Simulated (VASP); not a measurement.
# CdTe (P1) in VASP: notebook

The runs below take CdTe through single point, with PBE.

Everything below comes from runs of VASP 6.6.1. Logs are shortened: lines on timing, memory, paths and dates and some standing lists are left out, and cuts for length are marked.

**1. The cell of the first run**

The typed cell holds 2 atoms: a = 4.533 Å, b = 4.533 Å, c = 4.533 Å, α = 60.00°, β = 60.00°, γ = 60.00°.

**2. Single point, PBE (one atom moved)**

File INCAR:

```
SYSTEM = CdTe
PREC = Accurate
ENCUT = 520
EDIFF = 1E-6
ISMEAR = 0
SIGMA = 0.02
LREAL = .FALSE.
LASPH = .TRUE.
NELM = 60
ALGO = Normal
ISIF = 2
LWAVE = .FALSE.
LCHARG = .FALSE.
GGA = PE
NBANDS = 16
```

File KPOINTS:

```
regular mesh
0
G
  8 8 8
  0 0 0
```

File POSCAR:

```
CdTe
1.0
    0.0000000000      3.2050000000      3.2050000000
    3.2050000000      0.0000000000      3.2050000000
    3.2050000000      3.2050000000      0.0000000000
Cd Te
1 1
Direct
    0.0000000000      0.0000000000      0.0000000000
    0.7341310452      0.7753042122      0.8251357254
```

Potentials or basis: VASP PAW PBE potentials, release 64 (Cd, Te).

Launch:

```sh
> cat potpaw_PBE.64/Cd/POTCAR potpaw_PBE.64/Te/POTCAR > POTCAR
> mpirun -np 1 vasp_std > vasp.out
```

OUTCAR:

```text
SYSTEM = CdTe
   PREC = Accurate
   ENCUT = 520
   EDIFF = 1E-6
   ISMEAR = 0
   LREAL = .FALSE.
   LASPH = .TRUE.
   NELM = 60
   ISIF = 2
   GGA = PE

 ion  position               nearest neighbor table
   1  0.000  0.000  0.000-   2 2.47   2 2.74   2 2.89   2 3.06
   2  0.734  0.775  0.825-   1 2.47   1 2.74   1 2.89   1 3.06

  LATTYP: Found a face centered cubic cell.
 ALAT       =     6.4100000000

  Lattice vectors:

 A1 = (   0.0000000000,   3.2050000000,   3.2050000000)
 A2 = (   3.2050000000,   0.0000000000,   3.2050000000)
 A3 = (   3.2050000000,   3.2050000000,   0.0000000000)

Analysis of symmetry for initial positions (statically):
=====================================================================
 Subroutine PRICEL returns:
 Original cell was already a primitive cell.

 Routine SETGRP: Setting up the symmetry group for a
 face centered cubic supercell.

 Subroutine GETGRP returns: Found  1 space group operations
 (whereof  1 operations were pure point group operations)
 out of a pool of 48 trial point group operations.

The static configuration has the point symmetry C_1 .

Analysis of symmetry for dynamics (positions and initial velocities):
=====================================================================
 Subroutine PRICEL returns:
 Original cell was already a primitive cell.

 Routine SETGRP: Setting up the symmetry group for a
 face centered cubic supercell.

 Subroutine GETGRP returns: Found  1 space group operations
 (whereof  1 operations were pure point group operations)
 out of a pool of 48 trial point group operations.

The dynamic configuration has the point symmetry C_1 .

 Subroutine INISYM returns: Found  1 space group operations
 (whereof  1 operations are pure point group operations),
 and found     1 'primitive' translations

----------------------------------------------------------------------------------------

                                     Primitive cell

  volume of cell :      65.8437

  direct lattice vectors                    reciprocal lattice vectors
     0.000000000  3.205000000  3.205000000    -0.156006240  0.156006240  0.156006240
     3.205000000  0.000000000  3.205000000     0.156006240 -0.156006240  0.156006240
     3.205000000  3.205000000  0.000000000     0.156006240  0.156006240 -0.156006240

  length of vectors
     4.532554467  4.532554467  4.532554467     0.270210734  0.270210734  0.270210734

  position of ions in fractional coordinates (direct lattice)
     0.000000000  0.000000000  0.000000000
     0.734131045  0.775304212  0.825135725

  ion indices of the primitive-cell ions
   primitive index   ion index
                 1           1
                 2           2

----------------------------------------------------------------------------------------

 KPOINTS: regular mesh

Automatic generation of k-mesh.
 Grid dimensions read from file:
 generate k-points for:    8    8    8

 Generating k-lattice:

  Cartesian coordinates                     Fractional coordinates (reciprocal lattice)
    -0.019500780  0.019500780  0.019500780     0.125000000  0.000000000  0.000000000
     0.019500780 -0.019500780  0.019500780     0.000000000  0.125000000  0.000000000
     0.019500780  0.019500780 -0.019500780     0.000000000  0.000000000  0.125000000

  Length of vectors
     0.033776342  0.033776342  0.033776342

  Shift w.r.t. Gamma in fractional coordinates (k-lattice)
     0.000000000  0.000000000  0.000000000

 Subroutine IBZKPT returns following result:
 ===========================================

 Found    260 irreducible k-points:

 Following reciprocal coordinates:
            Coordinates               Weight
  0.000000  0.000000  0.000000      1.000000
  0.125000  0.000000  0.000000      2.000000
  0.000000  0.125000  0.000000      2.000000
  0.000000  0.000000  0.125000      2.000000
  0.125000  0.125000  0.125000      2.000000
  0.250000  0.000000  0.000000      2.000000
[... 16 lines left out ...]
  0.125000  0.000000  0.250000      2.000000
  0.125000  0.125000 -0.125000      2.000000
 [... further k-points ...]
   k-points           NKPTS =    260   k-points in BZ     NKDIM =    260   number of bands    NBANDS=     16
   number of dos      NEDOS =    301   number of ions     NIONS =      2
   total plane-waves  NPLWV =  46656
   dimension x,y,z NGX =    36 NGY =   36 NGZ =   36
   dimension x,y,z NGXF=    72 NGYF=   72 NGZF=   72
   ions per type =               1   1
   NGX,Y,Z   is equivalent  to a cutoff of  13.20, 13.20, 13.20 a.u.
   NGXF,Y,Z  is equivalent  to a cutoff of  26.41, 26.41, 26.41 a.u.
 SYSTEM =  CdTe
   PREC   = accura    normal or accurate (medium, high low for compatibility)
   ISTART =      0    job   : 0-new  1-cont  2-samecut
   ICHARG =      2    charge: 1-file 2-atom 10-const
   ISPIN  =      1    spin polarized calculation?
   LNONCOLLINEAR =      F non collinear calculations
   LSORBIT =      F    spin-orbit coupling
   LASPH  =      T    aspherical Exc in radial PAW
   ENCUT  =  520.0 eV  38.22 Ry    6.18 a.u.   8.43  8.43  8.43*2*pi/ulx,y,z
   NELM   =     60;   NELMIN=  2; NELMDL= -5     # of ELM steps
   EDIFF  = 0.1E-05   stopping-criterion for ELM
   LREAL  =      F    real-space projection
   EDIFFG = 0.1E-04   stopping-criterion for IOM
   NSW    =      0    number of steps for IOM
   IBRION =     -1    ionic relax: 0-MD 1-quasi-New 2-CG
   NFREE  =      0    steps in history (QN), initial steepest desc. (CG)
   ISIF   =      2    stress and relaxation
   ISYM   =      2    0-nonsym 1-usesym 2-fastsym
   POTIM  = 0.5000    time-step for ionic-motion
   TEBEG  =    0.0;   TEEND  =   0.0 temperature during run
   PSTRESS=    0.0 pullay stress
   NELECT =      18.0000    total number of electrons
   NUPDOWN=      -1.0000    fix difference up-down
   EMIN   =  10.00;   EMAX   =-10.00  energy-range for DOS
   EFERMI =   0.00;   METHOD = LEGACY
   ISMEAR =     0;   SIGMA  =   0.02  broadening in eV -4-tet -1-fermi 0-gaus
   EFERMI_NEDOS =   21; number of points for ismear=-14 and -15
   IALGO  =     38    algorithm
   IMIX   =      4    mixing-type and parameters
     AMIX     =   0.40;   BMIX     =  1.00
     AMIX_MAG =   1.60;   BMIX_MAG =  1.00
  volume/ion in A,a.u.               =      32.92       222.17
  Fermi-wavevector in a.u.,A,eV,Ry     =   1.062497  2.007828 15.359610  1.128899
  Thomas-Fermi vector in A             =   2.197950
   LORBIT       =      0    0 simple, 1 ext, 2 COOP (PROOUT), +10 PAW based schemes
   GGA     = PE    functional components
   LHFCALC =     F    Hartree Fock is set to
   AEXX    =    0.0000 exact exchange contribution
   IVDW    =     0    specifies the selected vdW correction
   LEPSILON=     F    determine dielectric tensor
   LRPA    =     F    only Hartree local field effects (RPA)
 non-spin polarized calculation
 Gauss-broadening in eV      SIGMA  =   0.02
  energy-cutoff  :      520.00
  volume of cell :       65.84
 maximum number of plane-waves:      1807
 NGX is ok and might be reduce to    36
   NGX = 17   NGY = 17   NGZ = 17

 number of electron      17.9999996 magnetization

 Free energy of the ion-electron system (eV)
  ---------------------------------------------------
  ext. energy  EPLUGINS =         0.00000000
  ---------------------------------------------------
  free energy    TOTEN  =        -4.29628986 eV

  energy without entropy =       -4.29628986  energy(sigma->0) =       -4.29628986

 E-fermi :   2.8773     XC(G=0):  -8.7304

 val. band max:        2.7705840494   @ k =   0.0000   0.0000   0.0000
 cond. band min:       3.6099515891   @ k =   0.0000   0.0000   0.0000
 fundamental gap:      0.8393675397
 Fermi energy:         2.8772677190

 k-point     1 :       0.0000    0.0000    0.0000
  band No.  band energies     occupation
      1      -8.9188      2.00000
      2      -6.0664      2.00000
      3      -5.9322      2.00000
      4      -5.7751      2.00000
      5      -5.6289      2.00000
      6      -5.5935      2.00000
[... 8 lines left out ...]
     15      11.8318      0.00000
     16      11.9911      0.00000

 k-point     2 :       0.1250    0.0000    0.0000
  band No.  band energies     occupation
      1      -8.8521      2.00000
      2      -6.0651      2.00000
      3      -5.8849      2.00000
      4      -5.7675      2.00000
      5      -5.6220      2.00000
      6      -5.5910      2.00000
[... 8 lines left out ...]
     15      11.2518      0.00000
     16      11.3177      0.00000

 k-point     3 :       0.0000    0.1250    0.0000
  band No.  band energies     occupation
      1      -8.8614      2.00000
      2      -6.0581      2.00000
      3      -5.9009      2.00000
      4      -5.7600      2.00000
      5      -5.6277      2.00000
      6      -5.5827      2.00000
[... 8 lines left out ...]
     15      11.3180      0.00000
     16      11.3670      0.00000

 k-point     4 :       0.0000    0.0000    0.1250
  band No.  band energies     occupation
      1      -8.8670      2.00000
      2      -6.0585      2.00000
      3      -5.9315      2.00000
      4      -5.7400      2.00000
      5      -5.6191      2.00000
      6      -5.5852      2.00000
[... 8 lines left out ...]
     15      11.3411      0.00000
     16      11.4176      0.00000
[... 324 lines left out ...]
 k-point    22 :       0.0000    0.2500    0.1250
  band No.  band energies     occupation
      1      -8.7274      2.00000
      2      -6.0257      2.00000
      3      -5.8125      2.00000
      4      -5.7100      2.00000
      5      -5.6202      2.00000
      6      -5.5641      2.00000
[... 8 lines left out ...]
     15      11.8182      0.00000
     16      11.9612      0.00000

 k-point    23 :       0.1250    0.0000    0.2500
  band No.  band energies     occupation
      1      -8.7320      2.00000
      2      -6.0360      2.00000
      3      -5.8970      2.00000
      4      -5.6918      2.00000
      5      -5.6131      2.00000
      6      -5.5238      2.00000
[... 8 lines left out ...]
     15      11.9437      0.00000
     16      12.1081      0.00000

 k-point    24 :       0.1250    0.1250   -0.1250
  band No.  band energies     occupation
      1      -8.7304      2.00000
      2      -6.0443      2.00000
      3      -5.9037      2.00000
      4      -5.7247      2.00000
      5      -5.5846      2.00000
      6      -5.5167      2.00000
[... 8 lines left out ...]
     15      12.0450      0.00000
     16      12.1443      0.00000

 [... further k-points ...]
[... 5 lines left out ...]
  --------------------------------------------------------------------------------------
  -------------------------------------------------------------------------------------
  Total        2.3690228      2.9957966      3.4569719      1.4006566      2.9786239      2.0071332
  in kB       57.6455427     72.8968575     84.1186581     34.0822428     72.4789936     48.8396660
  external PRESSURE =      71.5536861 kB  Pullay stress =       0.0000000 kB

 VOLUME and BASIS-vectors are now :
 -----------------------------------------------------------------------------
  energy-cutoff  :      520.00
  volume of cell :       65.84
      direct lattice vectors                 reciprocal lattice vectors
     0.000000000  3.205000000  3.205000000    -0.156006240  0.156006240  0.156006240
     3.205000000  0.000000000  3.205000000     0.156006240 -0.156006240  0.156006240
     3.205000000  3.205000000  0.000000000     0.156006240  0.156006240 -0.156006240

 POSITION                                       TOTAL-FORCE (eV/Angst)
 -----------------------------------------------------------------------------------
      0.00000      0.00000      0.00000         1.927786      1.480278      1.389633
      5.12941      4.99745      4.83774        -1.927786     -1.480278     -1.389633
 -----------------------------------------------------------------------------------
    total drift:                                0.000190      0.000128      0.000086

  FREE ENERGIE OF THE ION-ELECTRON SYSTEM (eV)
  ---------------------------------------------------
  free  energy   TOTEN  =        -4.2962898553 eV

  energy  without entropy=       -4.2962898553  energy(sigma->0) =       -4.29628986
```

Run time: 4.9 min. Hardware: 1 thread of Intel Xeon 8259CL, shared host; peak memory 0.43 GiB.

Results:

- Free energy: -4.2963 eV
- Pressure: 7.2 GPa
- Largest force: 2.800 eV/Å
- Band gap on the k mesh: 0.84 eV

Forces on the atoms (eV/Å):
```
Cd   1.928  1.480  1.390
Te  -1.928 -1.480 -1.390
```

Stress tensor (GPa, compression positive):
```
5.76 3.41 4.88
3.41 7.29 7.25
4.88 7.25 8.41
```

Levels at points of the mesh, in eV from the valence-band top:
| k point | band 5 | band 6 | band 7 | band 8 | band 9 | band 10 | band 11 | band 12 | band 13 | band 14 |
| --- | --- | --- | --- | --- | --- | --- | --- | --- | --- | --- |
| (0.00, 0.00, 0.00) | -8.40 | -8.36 | -0.57 | -0.02 | 0.00 | 0.84 | 4.37 | 4.50 | 5.01 | 7.30 |
| (0.50, 0.00, 0.00) | -8.34 | -7.98 | -4.83 | -1.33 | -0.49 | 1.84 | 4.35 | 5.92 | 6.99 | 8.48 |
| (0.00, 0.50, 0.00) | -8.34 | -7.95 | -4.53 | -1.36 | -0.46 | 1.66 | 4.27 | 5.82 | 6.85 | 8.53 |
| (0.00, 0.00, 0.50) | -8.33 | -7.93 | -4.19 | -1.21 | -0.52 | 1.38 | 4.31 | 5.45 | 6.70 | 8.61 |
| (0.50, 0.50, 0.50) | -8.41 | -8.04 | -5.25 | -1.28 | -0.77 | 2.21 | 4.85 | 5.75 | 7.24 | 8.41 |
| (0.50, 0.50, 0.00) | -8.34 | -7.86 | -4.69 | -2.12 | -1.84 | 2.23 | 2.54 | 8.80 | 9.09 | 9.53 |
| (0.00, 0.50, 0.50) | -8.35 | -7.81 | -4.48 | -2.19 | -1.96 | 1.91 | 2.96 | 8.77 | 8.84 | 9.75 |
| (0.50, 0.00, 0.50) | -8.35 | -7.85 | -4.62 | -2.07 | -1.95 | 2.08 | 2.72 | 8.79 | 9.03 | 9.58 |

Caveat: the cell differs from its parent crystal (one atom moved); the cell stands under pressure; spin-orbit coupling is left out, which moves the levels of the heavy elements; forces of over 1 eV/Å act on the atoms, so gaps and moduli don't describe the material at rest.

**3. Single point, PBE (atoms moved at random and the cell strained at random)**

File INCAR:

```
SYSTEM = CdTe
  ALGO = Normal
  EDIFF = 1E-7
  ENCUT = 520
  GGA = PE
  ISIF = 2
  ISMEAR = 0
  LASPH = .TRUE.
  LCHARG = .FALSE.
  LREAL = .FALSE.
  LWAVE = .FALSE.
  NBANDS = 16
  NELM = 100
  PREC = Accurate
  SIGMA = 0.02
```

File KPOINTS:

```
k-points
0
G
  8 8 8
  0 0 0
```

File POSCAR:

```
CdTe
1.0
    0.0655102000      3.1521495500      3.2996116000
    3.3286489000      0.0299988000      3.3351230000
    3.3394177000      3.1984297500      0.0192300000
Cd Te
1 1
Direct
   -0.0053322933      0.0255288612     -0.0167862715
    0.7553322933      0.7244711388      0.7667862715
```

Potentials or basis: VASP PAW PBE potentials, release 64 (Cd, Te).

Launch:

```sh
> cat potpaw_PBE.64/Cd/POTCAR potpaw_PBE.64/Te/POTCAR > POTCAR
> mpirun -np 1 vasp_std > vasp.out
```

OUTCAR:

```text
SYSTEM = CdTe
   EDIFF = 1E-7
   ENCUT = 520
   GGA = PE
   ISIF = 2
   ISMEAR = 0
   LASPH = .TRUE.
   LREAL = .FALSE.
   NELM = 100
   PREC = Accurate

 ion  position               nearest neighbor table
   1  0.995  0.026  0.983-   2 2.63   2 2.82   2 2.90   2 2.96
   2  0.755  0.724  0.767-   1 2.63   1 2.82   1 2.90   1 2.96

  LATTYP: Found a triclinic cell.
 ALAT       =     4.5863075605
 B/A-ratio  =     1.0105767081
 C/A-ratio  =     1.0274269557
 COS(alpha) =     0.0018955929
 COS(beta)  =     0.5056663204
 COS(gamma) =     0.5202732013

  Lattice vectors:

 A1 = (   0.0107688000,   3.1684309500,  -3.3158930000)
 A2 = (   3.2739075000,   0.0462802000,  -3.2803816000)
 A3 = (  -3.3286489000,  -0.0299988000,  -3.3351230000)

Analysis of symmetry for initial positions (statically):
=====================================================================
 Subroutine PRICEL returns:
 Original cell was already a primitive cell.

 Routine SETGRP: Setting up the symmetry group for a
 triclinic supercell.

 Subroutine GETGRP returns: Found  1 space group operations
[... 160 lines left out ...]
  ext. energy  EPLUGINS =         0.00000000
  ---------------------------------------------------
  free energy    TOTEN  =        -4.66633832 eV

  energy without entropy =       -4.66633832  energy(sigma->0) =       -4.66633832

 E-fermi :   2.4769     XC(G=0):  -8.5240

 val. band max:        2.3248244712   @ k =   0.0000   0.0000   0.0000
 cond. band min:       2.9790355544   @ k =   0.0000   0.0000   0.0000
 fundamental gap:      0.6542110832
 Fermi energy:         2.4769211408

 k-point     1 :       0.0000    0.0000    0.0000
  band No.  band energies     occupation
      1      -8.9312      2.00000
      2      -6.1448      2.00000
      3      -6.0572      2.00000
      4      -6.0007      2.00000
      5      -5.8195      2.00000
      6      -5.8085      2.00000
[... 433 lines left out ...]
      3      -5.9004      2.00000
      4      -5.8835      2.00000
      5      -5.8082      2.00000
      6      -5.6490      2.00000
[... 8 lines left out ...]
     15      12.3480      0.00000
     16      13.3802      0.00000

 [... further k-points ...]
[... 5 lines left out ...]
  --------------------------------------------------------------------------------------
  -------------------------------------------------------------------------------------
  Total        1.2373081      1.3348795      1.0783884     -1.3540688     -0.6042799      0.8052657
  in kB       28.7282836     30.9937336     25.0384269    -31.4392776    -14.0303984     18.6969627
  external PRESSURE =      28.2534814 kB  Pullay stress =       0.0000000 kB

 VOLUME and BASIS-vectors are now :
 -----------------------------------------------------------------------------
  energy-cutoff  :      520.00
  volume of cell :       69.00
      direct lattice vectors                 reciprocal lattice vectors
     0.065510200  3.152149550  3.299611600    -0.154577556  0.160472503  0.152834072
     3.328648900  0.029998800  3.335123000     0.152061501 -0.159663323  0.149508837
     3.339417700  3.198429750  0.019230000     0.150914652  0.156000419 -0.152024892

 POSITION                                       TOTAL-FORCE (eV/Angst)
 -----------------------------------------------------------------------------------
      3.43350      6.28085      3.38607        -0.544443      0.665851     -0.887992
      5.02161      4.85517      4.92325         0.544443     -0.665851      0.887992
 -----------------------------------------------------------------------------------
    total drift:                               -0.000117     -0.000140      0.000039

  FREE ENERGIE OF THE ION-ELECTRON SYSTEM (eV)
  ---------------------------------------------------
  free  energy   TOTEN  =        -4.6663383232 eV

  energy  without entropy=       -4.6663383232  energy(sigma->0) =       -4.66633832
```

OSZICAR:

```text
N       E                     dE             d eps       ncg     rms          rms(c)
DAV:   1     0.101595728486E+03    0.10160E+03   -0.82716E+03  8344   0.973E+02
DAV:   2    -0.128797871564E+01   -0.10288E+03   -0.98036E+02 10120   0.237E+02
DAV:   3    -0.487775301313E+01   -0.35898E+01   -0.35846E+01 10072   0.461E+01
DAV:   4    -0.491182942683E+01   -0.34076E-01   -0.34075E-01 12808   0.392E+00
DAV:   5    -0.491193445757E+01   -0.10503E-03   -0.10503E-03 10624   0.188E-01    0.572E+00
DAV:   6    -0.468204017836E+01    0.22989E+00   -0.39190E-01 10024   0.753E+00    0.465E+00
DAV:   7    -0.466508495671E+01    0.16955E-01   -0.11794E-01 10336   0.223E+00    0.175E+00
DAV:   8    -0.466593754950E+01   -0.85259E-03   -0.12015E-02  9288   0.125E+00    0.489E-01
DAV:   9    -0.466625329571E+01   -0.31575E-03   -0.11213E-03 10416   0.360E-01    0.111E-01
DAV:  10    -0.466630094760E+01   -0.47652E-04   -0.12843E-04 10680   0.118E-01    0.597E-02
DAV:  11    -0.466633946039E+01   -0.38513E-04   -0.80411E-05  9864   0.622E-02    0.385E-02
DAV:  12    -0.466633837700E+01    0.10834E-05   -0.34370E-06 10040   0.162E-02    0.236E-02
DAV:  13    -0.466633804387E+01    0.33313E-06   -0.12743E-06 10440   0.576E-03    0.869E-03
DAV:  14    -0.466633822587E+01   -0.18200E-06   -0.56263E-07  9696   0.448E-03    0.478E-03
DAV:  15    -0.466633832318E+01   -0.97306E-07   -0.34120E-08  9224   0.151E-03
   1 F= -.46663383E+01 E0= -.46663383E+01  d E =-.168430E-29
```

Wall time 5.8 min (1 thread of Intel Xeon 8259CL, shared host); peak memory 0.43 GiB.

What came out:

* Free energy: -4.6663 eV
* Pressure: 2.8 GPa
* Largest force: 1.236 eV/Å
* Band gap on the k mesh: 0.65 eV

Forces on the atoms (eV/Å):
```
Cd  -0.544  0.666 -0.888
Te   0.544 -0.666  0.888
```

Caveat: the cell differs from its parent crystal (atoms moved at random and the cell strained at random); spin-orbit coupling is left out, which moves the levels of the heavy elements; forces of over 1 eV/Å act on the atoms, so gaps and moduli don't describe the material at rest.
